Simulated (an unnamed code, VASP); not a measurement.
## AlAs in two plane-wave programs

Wanted: the spread between two codes on one cell, functional and k mesh. The cell is taken from a series of runs on this material, whose earlier steps may have relaxed, scaled, displaced or heated it; both programs get it as it stands.

Calculated with the unnamed code; plane waves, with VASP 6.6.1 beside it; LDA.

### Step 1. Starting point

The structure is trigonal, space group R3m (No. 160). The conventional cell has a = 4.100 Å, b = 4.100 Å, c = 9.600 Å, α = 90.00°, β = 90.00°, γ = 120.00°. Nearest to Al lie 4 As at 2.44 to 2.49 Å. Nearest to As lie 4 Al at 2.44 to 2.49 Å. Farther neighbours are not listed.

Structure file:

```cif
data_structure
_symmetry_space_group_name_H-M 'P 1'
_symmetry_Int_Tables_number 1
_cell_length_a 3.9804
_cell_length_b 3.9804
_cell_length_c 3.9804
_cell_angle_alpha 61.992
_cell_angle_beta 61.992
_cell_angle_gamma 61.992
_cell_volume 46.58
loop_
_atom_site_label
_atom_site_type_symbol
_atom_site_fract_x
_atom_site_fract_y
_atom_site_fract_z
_atom_site_occupancy
Al1 Al 0.00218 0.00218 0.00218 1
As2 As 0.74782 0.74782 0.74782 1
```

### Step 2. VASP: zone-centre phonons, LDA

Second derivatives magnify differences that forces hide, and they need a tight electronic threshold.

Lines of VASP's logs that name or quote its potential files are left out.

INCAR reads:

```
SYSTEM = AlAs
PREC = Accurate
ENCUT = 500
EDIFF = 1E-08
NELM = 120
ISMEAR = 0
SIGMA = 0.01
LREAL = .FALSE.
ALGO = Normal
GGA = CA
NBANDS = 10
LORBIT = 11
LWAVE = .FALSE.
LCHARG = .FALSE.
ISIF = 2
IBRION = 8
LEPSILON = .TRUE.
LASPH = .TRUE.
GGA_COMPAT = .FALSE.
EFERMI = MIDGAP
KPAR = 2
```

POSCAR reads:

```
AlAs
1.0
   -0.0849698994      2.8138999155      2.8138999155
    2.8138999155     -0.0849698994      2.8138999155
    2.8138999155      2.8138999155     -0.0849698994
Al As
1 1
Direct
    0.0021785034      0.0021785034      0.0021785034
    0.7478214966      0.7478214966      0.7478214966
```

KPOINTS reads:

```
Automatic mesh
0
Gamma
12 12 12
0 0 0
```

PAW data sets: Al and As (LDA family, release 64).

Run with:

```console
> mpirun -np 2 vasp_std
```

Numbers of over 12 decimals in the logs are rounded to 6 here.

What it wrote:

```text
[banner, memory and clock lines left out]
running    2 mpi-ranks, on    1 nodes
 distrk:  each k-point on    1 cores,    2 groups
 distr:  one band on    1 cores,    1 groups

 POSCAR found type information on POSCAR AlAs
 POSCAR found :  2 types and       2 ions
 LDA part: xc-table for (Slater(with rela. corr.)+CA(PZ))
 , standard interpolation
 POSCAR, INCAR and KPOINTS ok, starting setup
 FFT: planning ... GRIDC
 FFT: planning ... GRID_SOFT
 FFT: planning ... GRID
 WAVECAR not read
 entering main loop
       N       E                     dE             d eps       ncg     rms          rms(c)
DAV:   1     0.129572457292E+02    0.12957E+02   -0.29586E+03  3788   0.582E+02
DAV:   2    -0.986349130844E+01   -0.22821E+02   -0.21992E+02  4936   0.890E+01
DAV:   3    -0.107847455628E+02   -0.92125E+00   -0.91977E+00  4600   0.189E+01
DAV:   4    -0.107913278877E+02   -0.65823E-02   -0.65819E-02  4540   0.189E+00
DAV:   5    -0.107914046013E+02   -0.76714E-04   -0.76713E-04  4488   0.197E-01    0.328E+00
DAV:   6    -0.105380711240E+02    0.25333E+00   -0.44370E-01  4086   0.253E+00    0.184E+00
DAV:   7    -0.104843939558E+02    0.53677E-01   -0.18519E-01  4560   0.174E+00    0.656E-01
DAV:   8    -0.104806662967E+02    0.37277E-02   -0.13929E-02  4088   0.570E-01    0.948E-02
DAV:   9    -0.104806130098E+02    0.53287E-04   -0.88742E-04  4224   0.157E-01    0.448E-02
DAV:  10    -0.104806260877E+02   -0.13078E-04   -0.42526E-05  4170   0.364E-02    0.104E-02
DAV:  11    -0.104806275252E+02   -0.14375E-05   -0.38882E-06  4546   0.115E-02    0.611E-03
DAV:  12    -0.104806271566E+02    0.36853E-06   -0.12888E-06  4130   0.483E-03    0.600E-04
DAV:  13    -0.104806271643E+02   -0.77195E-08   -0.72031E-08  4550   0.164E-03
   1 F= -.10480627E+02 E0= -.10480627E+02  d E =0.000000E+00
 Linear response reoptimize wavefunctions to high precision
DAV:   1    -0.104806271658E+02   -0.14639E-08   -0.22601E-09  4180   0.274E-04
DAV:   2    -0.104806271658E+02   -0.18417E-10   -0.10683E-10  2170   0.683E-05
 Linear response G [H, r] |phi>, progress :
  Direction:   1
       N       E                     dE             d eps       ncg     rms
RMM:   1    -0.415409532601E+02   -0.41541E+02    0.50690E+01  9716   0.439E+01
RMM:   2    -0.332122084135E+02    0.83287E+01   -0.34923E+00  6256   0.113E+01
RMM:   3    -0.332210524629E+02   -0.88440E-02   -0.65860E-02  6344   0.156E+00
RMM:   4    -0.332215756838E+02   -0.52322E-03   -0.54257E-04  6719   0.244E-01
RMM:   5    -0.332216627476E+02   -0.87064E-04   -0.14001E-05  6675   0.426E-02
RMM:   6    -0.332216674440E+02   -0.46963E-05   -0.12769E-05  6911   0.844E-03
RMM:   7    -0.332216676358E+02   -0.19185E-06   -0.14468E-05  6848   0.175E-03
RMM:   8    -0.332216676534E+02   -0.17580E-07   -0.18022E-05  6979   0.439E-04
RMM:   9    -0.332216677204E+02   -0.67027E-07   -0.20553E-05  5861   0.162E-04
RMM:  10    -0.332216678660E+02   -0.14556E-06   -0.24528E-05  4548   0.112E-04
RMM:  11    -0.332216673510E+02    0.51502E-06   -0.13822E-05  3813   0.107E-04
RMM:  12    -0.332216669374E+02    0.41357E-06   -0.13404E-05  3344   0.107E-04
RMM:  13    -0.332216669704E+02   -0.33033E-07   -0.15137E-05  2736   0.107E-04
 Linear response G [H, r] |phi>, progress :
  Direction:   2
       N       E                     dE             d eps       ncg     rms
RMM:   1    -0.472219985173E+02   -0.47222E+02   -0.23955E+01  9822   0.434E+01
RMM:   2    -0.379134180447E+02    0.93086E+01   -0.30888E+00  6231   0.111E+01
RMM:   3    -0.379364617536E+02   -0.23044E-01   -0.52534E-02  6408   0.150E+00
RMM:   4    -0.379369921064E+02   -0.53035E-03    0.22432E-04  6813   0.236E-01
RMM:   5    -0.379371402286E+02   -0.14812E-03   -0.12451E-05  6728   0.416E-02
RMM:   6    -0.379371453592E+02   -0.51306E-05   -0.19496E-05  6978   0.818E-03
RMM:   7    -0.379371461966E+02   -0.83743E-06   -0.26466E-05  6940   0.170E-03
RMM:   8    -0.379371461520E+02    0.44583E-07   -0.22519E-05  7144   0.420E-04
RMM:   9    -0.379371462354E+02   -0.83383E-07   -0.24069E-05  5838   0.154E-04
RMM:  10    -0.379371461600E+02    0.75403E-07   -0.30971E-05  4513   0.109E-04
RMM:  11    -0.379371460789E+02    0.81130E-07   -0.26584E-05  3927   0.106E-04
RMM:  12    -0.379371462046E+02   -0.12576E-06   -0.24955E-05  3380   0.105E-04
RMM:  13    -0.379371455491E+02    0.65551E-06   -0.15844E-05  2702   0.105E-04
 Linear response G [H, r] |phi>, progress :
  Direction:   3
       N       E                     dE             d eps       ncg     rms
RMM:   1    -0.287039600534E+02   -0.28704E+02    0.16269E+02  9605   0.425E+01
RMM:   2    -0.254021488130E+02    0.33018E+01   -0.30954E+00  6242   0.104E+01
RMM:   3    -0.254105280920E+02   -0.83793E-02   -0.70274E-02  6328   0.150E+00
RMM:   4    -0.254107581514E+02   -0.23006E-03   -0.58496E-04  6737   0.235E-01
RMM:   5    -0.254108429067E+02   -0.84755E-04   -0.22025E-05  6717   0.410E-02
RMM:   6    -0.254108437554E+02   -0.84868E-06    0.19014E-05  7035   0.832E-03
RMM:   7    -0.254108445025E+02   -0.74713E-06    0.14792E-05  6981   0.174E-03
RMM:   8    -0.254108445760E+02   -0.73546E-07    0.18731E-05  7029   0.447E-04
RMM:   9    -0.254108449456E+02   -0.36957E-06    0.10350E-05  5965   0.162E-04
RMM:  10    -0.254108457415E+02   -0.79590E-06    0.34098E-06  5003   0.110E-04
RMM:  11    -0.254108456459E+02    0.95552E-07    0.65935E-07  4102   0.104E-04
[...]
dielectric tensor                  component  3 :     0.411    -3.218     7.413
 Linear response to external field, progress :
  Direction:   1
       N       E                     dE             d eps       ncg     rms          rms(c)
RMM:   1    -0.120351982079E+01   -0.12035E+01   -0.53038E+00 22052   0.328E+00
RMM:   2    -0.124166830078E+01   -0.38148E-01   -0.14261E-02 15678   0.607E-01    0.152E+00
RMM:   3    -0.118452846107E+01    0.57140E-01   -0.38020E-02 15691   0.843E-01    0.841E-01
RMM:   4    -0.121834351896E+01   -0.33815E-01   -0.38871E-02 15745   0.893E-01    0.147E-01
RMM:   5    -0.123108345182E+01   -0.12740E-01   -0.11262E-03 16023   0.199E-01    0.201E-02
RMM:   6    -0.123185321689E+01   -0.76977E-03   -0.33287E-05 16457   0.331E-02    0.116E-02
RMM:   7    -0.123220779128E+01   -0.35457E-03   -0.26228E-06 16244   0.941E-03    0.146E-03
RMM:   8    -0.123223745180E+01   -0.29661E-04   -0.18965E-07 17029   0.210E-03    0.377E-04
RMM:   9    -0.123224014893E+01   -0.26971E-05   -0.72791E-08 17079   0.352E-04    0.189E-04
RMM:  10    -0.123224055212E+01   -0.40319E-06   -0.11998E-07 15211   0.147E-04    0.192E-05
RMM:  11    -0.123224055569E+01   -0.35743E-08   -0.62798E-08 10032   0.339E-05    0.596E-06
 change of polarisation eV/A/(eV/A) component  1 :     2.287     0.426    -0.489
 dielectric tensor                  component  1 :     9.887     1.654    -1.900
 Linear response to external field, progress :
  Direction:   2
       N       E                     dE             d eps       ncg     rms          rms(c)
RMM:   1    -0.120348657066E+01   -0.12035E+01   -0.53034E+00 22051   0.328E+00
RMM:   2    -0.124166779327E+01   -0.38181E-01   -0.14296E-02 15673   0.607E-01    0.152E+00
RMM:   3    -0.118452624893E+01    0.57142E-01   -0.38040E-02 15694   0.843E-01    0.841E-01
RMM:   4    -0.121834180086E+01   -0.33816E-01   -0.38877E-02 15741   0.893E-01    0.147E-01
RMM:   5    -0.123108143318E+01   -0.12740E-01   -0.11265E-03 16020   0.199E-01    0.201E-02
RMM:   6    -0.123185308130E+01   -0.77165E-03   -0.33357E-05 16453   0.330E-02    0.116E-02
RMM:   7    -0.123220746499E+01   -0.35438E-03   -0.26186E-06 16237   0.941E-03    0.147E-03
RMM:   8    -0.123223751024E+01   -0.30045E-04   -0.12576E-07 17031   0.212E-03    0.377E-04
RMM:   9    -0.123224021402E+01   -0.27038E-05    0.14276E-07 17060   0.353E-04    0.189E-04
RMM:  10    -0.123224061637E+01   -0.40235E-06    0.11521E-07 15180   0.148E-04    0.193E-05
RMM:  11    -0.123224062080E+01   -0.44274E-08    0.11743E-08 10062   0.345E-05    0.596E-06
 change of polarisation eV/A/(eV/A) component  2 :     0.238     2.287    -0.301
 dielectric tensor                  component  2 :     0.923     9.887    -1.170
 Linear response to external field, progress :
  Direction:   3
       N       E                     dE             d eps       ncg     rms          rms(c)
RMM:   1    -0.120413913177E+01   -0.12041E+01   -0.53099E+00 22024   0.328E+00
RMM:   2    -0.124166566732E+01   -0.37527E-01   -0.14268E-02 15663   0.606E-01    0.152E+00
RMM:   3    -0.118452764171E+01    0.57138E-01   -0.38031E-02 15686   0.843E-01    0.841E-01
RMM:   4    -0.121834376253E+01   -0.33816E-01   -0.38876E-02 15740   0.893E-01    0.147E-01
RMM:   5    -0.123108471261E+01   -0.12741E-01   -0.11259E-03 16021   0.199E-01    0.201E-02
RMM:   6    -0.123185397959E+01   -0.76927E-03   -0.33445E-05 16453   0.330E-02    0.116E-02
RMM:   7    -0.123220871155E+01   -0.35473E-03   -0.26130E-06 16252   0.941E-03    0.146E-03
RMM:   8    -0.123223834859E+01   -0.29637E-04   -0.24856E-07 17031   0.210E-03    0.377E-04
RMM:   9    -0.123224104303E+01   -0.26944E-05   -0.25778E-07 17084   0.352E-04    0.189E-04
RMM:  10    -0.123224144705E+01   -0.40402E-06    0.11667E-07 15190   0.148E-04    0.192E-05
RMM:  11    -0.123224144868E+01   -0.16263E-08    0.23678E-08 10023   0.345E-05    0.596E-06
 change of polarisation eV/A/(eV/A) component  3 :     0.426    -0.489     2.287
 dielectric tensor                  component  3 :     1.654    -1.900     9.887
 Linear response DOF=           2
 Linear response progress:
  Degree of freedom:   1/  2
       N       E                     dE             d eps       ncg     rms          rms(c)
RMM:   1    -0.695615404587E-02   -0.69562E-02    0.12022E-03 22696   0.533E-01
RMM:   2    -0.586832475188E-02    0.10878E-02   -0.45745E-04 14746   0.135E-01    0.477E-02
RMM:   3    -0.580362309685E-02    0.64702E-04   -0.10868E-05 15861   0.242E-02    0.291E-02
RMM:   4    -0.575595468847E-02    0.47668E-04   -0.27877E-06 15569   0.193E-02    0.207E-03
RMM:   5    -0.574988096478E-02    0.60737E-05   -0.32912E-07 16378   0.270E-03    0.732E-04
RMM:   6    -0.574721578401E-02    0.26652E-05   -0.97007E-08 16283   0.824E-04    0.254E-04
RMM:   7    -0.574671387964E-02    0.50190E-06    0.10384E-07 16436   0.217E-04    0.646E-05
RMM:   8    -0.574670473229E-02    0.91474E-08    0.20531E-08 16582   0.501E-05    0.148E-05
 first order change of Fermi-energy   0.65708E+00
 force on displaced ion       1 direction 1 :  -8.534  -0.234  -0.234
 Born effective charge ion    1 direction 1 :   2.161  -0.057  -0.057
 Linear response progress:
  Degree of freedom:   2/  2
       N       E                     dE             d eps       ncg     rms          rms(c)
RMM:   1    -0.458876887433E-01   -0.45888E-01    0.86267E-02 22117   0.118E+00
RMM:   2    -0.460261375081E-01   -0.13845E-03   -0.85073E-04 15250   0.199E-01    0.852E-02
RMM:   3    -0.461593942270E-01   -0.13326E-03   -0.62119E-05 15777   0.430E-02    0.482E-02
RMM:   4    -0.465005713908E-01   -0.34118E-03   -0.51578E-05 15523   0.374E-02    0.600E-03
RMM:   5    -0.464942360499E-01    0.63353E-05    0.17472E-07 16270   0.726E-03    0.209E-03
RMM:   6    -0.464886331497E-01    0.56029E-05    0.11864E-08 16708   0.109E-03    0.112E-03
RMM:   7    -0.464862003781E-01    0.24328E-05   -0.40137E-08 16543   0.352E-04    0.185E-04
RMM:   8    -0.464860579116E-01    0.14247E-06   -0.19146E-09 16854   0.947E-05    0.225E-05
RMM:   9    -0.464859921005E-01    0.65811E-07   -0.85036E-09 17026   0.227E-05    0.116E-05
RMM:  10    -0.464860311003E-01   -0.39000E-07   -0.12590E-08 17189   0.104E-05    0.183E-06
RMM:  11    -0.464860299209E-01    0.11795E-08   -0.14965E-08 14910   0.454E-06    0.997E-07
 first order change of Fermi-energy  -0.65676E+00
 force on displaced ion       2 direction 1 :  -8.535  -0.235  -0.235
 Born effective charge ion    2 direction 1 :  -2.169   0.057   0.057
 Born effective charges drift removed
 Linear response finished
```

Hardware: 2 MPI ranks of Intel Xeon Platinum 8488C (Sapphire Rapids), shared host.

OUTCAR, selected parts (step 2):

```text
ion  position               nearest neighbor table
   1  0.002  0.002  0.002-   2 2.44   2 2.49   2 2.49   2 2.49
   2  0.748  0.748  0.748-   1 2.44   1 2.49   1 2.49   1 2.49

  LATTYP: Found a trigonal (rhomboedric) cell.
 ALAT       =     3.9803624650
 COS(alpha) =     0.4695894181

 Subroutine GETGRP returns: Found  6 space group operations
 (whereof  6 operations were pure point group operations)

The static configuration has the point symmetry C_3v.

 Found    189 irreducible k-points:

   k-points           NKPTS =    189   k-points in BZ     NKDIM =    189   number of bands    NBANDS=     10

   dimension x,y,z NGX =    30 NGY =   30 NGZ =   30
   dimension x,y,z NGXF=    60 NGYF=   60 NGZF=   60

   ENCUT  =  500.0 eV  36.75 Ry    6.06 a.u.   7.26  7.26  7.26*2*pi/ulx,y,z

   NELECT =       8.0000    total number of electrons

 k-points in reciprocal lattice and weights: Automatic mesh
   0.00000000  0.00000000  0.00000000       0.001
   0.08333333  0.00000000 -0.00000000       0.003
   0.16666667  0.00000000 -0.00000000       0.003
   0.25000000  0.00000000  0.00000000       0.003
   0.33333333  0.00000000 -0.00000000       0.003
   0.41666667 -0.00000000 -0.00000000       0.003
   0.50000000  0.00000000  0.00000000       0.002
   0.08333333  0.08333333 -0.00000000       0.003
   0.16666667  0.08333333 -0.00000000       0.007
[...]
-0.41666667  0.50000000  0.41666667       0.003
   0.50000000  0.50000000  0.50000000       0.001

 average (electrostatic) potential at core
       1 -74.6490       2 -53.2399

  Total       -0.7869129     -0.7869129     -0.7869129      0.4393312      0.4393312      0.4393312
  in kB      -27.0675087    -27.0675087    -27.0675087     15.1117127     15.1117127     15.1117127
  external PRESSURE =     -27.0675087 kB  Pullay stress =       0.0000000 kB

  energy-cutoff  :      500.00
  volume of cell :       46.58
      direct lattice vectors                 reciprocal lattice vectors
    -0.084969899  2.813899915  2.813899915    -0.169836931  0.175125094  0.175125094
     2.813899915 -0.084969899  2.813899915     0.175125094 -0.169836931  0.175125094
     2.813899915  2.813899915 -0.084969899     0.175125094  0.175125094 -0.169836931

 POSITION                                       TOTAL-FORCE (eV/Angst)
 -----------------------------------------------------------------------------------
      0.01208      0.01208      0.01208         0.003931      0.003931      0.003931
      4.14505      4.14505      4.14505        -0.003931     -0.003931     -0.003931
 -----------------------------------------------------------------------------------
    total drift:                                0.000086      0.000086      0.000086

 MACROSCOPIC STATIC DIELECTRIC TENSOR (including local field effects in DFT)
 ------------------------------------------------------
           9.886619    -0.123259    -0.123259
          -0.123259     9.886619    -0.123259
          -0.123259    -0.123259     9.886619
 ------------------------------------------------------

 PIEZOELECTRIC TENSOR (including local field effects)  for field in x, y, z        (C/m^2)
          XX          YY          ZZ          XY          YZ          ZX
  --------------------------------------------------------------------------------
  x     0.03595    -0.04407    -0.04407    -0.01219     0.67541    -0.01219
  y    -0.04407     0.03595    -0.04407    -0.01219    -0.01219     0.67541
  z    -0.04407    -0.04407     0.03595     0.67541    -0.01219    -0.01219

 BORN EFFECTIVE CHARGES (including local field effects) (in |e|, cummulative output)
 ---------------------------------------------------------------------------------
 ion    1
    1     2.16483    -0.05674    -0.05674
    2    -0.05674     2.16483    -0.05674
    3    -0.05674    -0.05674     2.16483
 ion    2
    1    -2.16483     0.05674     0.05674
    2     0.05674    -2.16483     0.05674
    3     0.05674     0.05674    -2.16483

 Eigenvectors and eigenvalues of the dynamical matrix
 ----------------------------------------------------

   1 f  =   10.532142 THz    66.175398 2PiTHz  351.314432 cm-1    43.557419 meV
             X         Y         Z           dx          dy          dz
      0.012075  0.012075  0.012075    -0.495036   -0.495036   -0.495036
      4.145047  4.145047  4.145047     0.297107    0.297107    0.297107

   2 f  =   10.112074 THz    63.536032 2PiTHz  337.302466 cm-1    41.820157 meV
             X         Y         Z           dx          dy          dz
      0.012075  0.012075  0.012075    -0.362521   -0.337435    0.699956
      4.145047  4.145047  4.145047     0.217553    0.202498   -0.420051

   3 f  =   10.112074 THz    63.536032 2PiTHz  337.302466 cm-1    41.820157 meV
             X         Y         Z           dx          dy          dz
      0.012075  0.012075  0.012075    -0.598938    0.613421   -0.014483
      4.145047  4.145047  4.145047     0.359429   -0.368121    0.008692

   4 f/i=    0.000074 THz     0.000463 2PiTHz    0.002458 cm-1     0.000305 meV
             X         Y         Z           dx          dy          dz
      0.012075  0.012075  0.012075    -0.070260    0.393859   -0.323599
      4.145047  4.145047  4.145047    -0.117078    0.656310   -0.539232

   5 f/i=    0.000074 THz     0.000463 2PiTHz    0.002458 cm-1     0.000305 meV
             X         Y         Z           dx          dy          dz
      0.012075  0.012075  0.012075     0.414225   -0.146266   -0.267959
      4.145047  4.145047  4.145047     0.690247   -0.243731   -0.446516

   6 f/i=    0.000559 THz     0.003515 2PiTHz    0.018662 cm-1     0.002314 meV
             X         Y         Z           dx          dy          dz
      0.012075  0.012075  0.012075    -0.297107   -0.297107   -0.297107
      4.145047  4.145047  4.145047    -0.495036   -0.495036   -0.495036

 MACROSCOPIC STATIC DIELECTRIC TENSOR IONIC CONTRIBUTION
 ------------------------------------------------------
           2.145283    -0.164849    -0.164849
          -0.164849     2.145283    -0.164849
          -0.164849    -0.164849     2.145283
 ------------------------------------------------------

 ELASTIC MODULI CONTR FROM IONIC RELAXATION (kBar)
 Direction    XX          YY          ZZ          XY          YZ          ZX
 --------------------------------------------------------------------------------
 XX          -5.2287     -4.5872     -4.5872    -15.7599    -25.4409    -16.2885
 YY          -4.5872     -5.2287     -4.5872    -16.2885    -15.7599    -25.4409
 ZZ          -4.5872     -4.5872     -5.2287    -25.4409    -16.2885    -15.7599
 XY         -15.7599    -16.2885    -25.4409   -168.8593    -30.3030    -30.3030
 YZ         -25.4409    -15.7599    -16.2885    -30.3030   -168.8593    -30.3030
 ZX         -16.2885    -25.4409    -15.7599    -30.3030    -30.3030   -168.8593
 --------------------------------------------------------------------------------

 PIEZOELECTRIC TENSOR IONIC CONTR  for field in x, y, z        (C/m^2)
          XX          YY          ZZ          XY          YZ          ZX
  --------------------------------------------------------------------------------
  x    -0.07487    -0.03865    -0.03865    -0.01028    -0.55694    -0.04013
  y    -0.03865    -0.07487    -0.03865    -0.04013    -0.01028    -0.55694
  z    -0.03865    -0.03865    -0.07487    -0.55694    -0.04013    -0.01028
```

The dielectric response converges more slowly with the mesh than energies do, so tensor and charges may still move on a finer one.

(Part 1 of 2 ends here.)

[Lines on the potential files, build, host, timing and source positions are cut from VASP's logs without a mark.]

[Logs are printed without paths, hosts, clocks, repeated set-up lines and the standing remarks that a program may print on its own settings, such as how far it seeks lower states.]

[Hosts, paths, dates, database ids (printed as entryN), source tags and the programs' standing remarks are cut or masked in the printed files.]

[VASP runs that did not converge can be left out without a line of their own.]
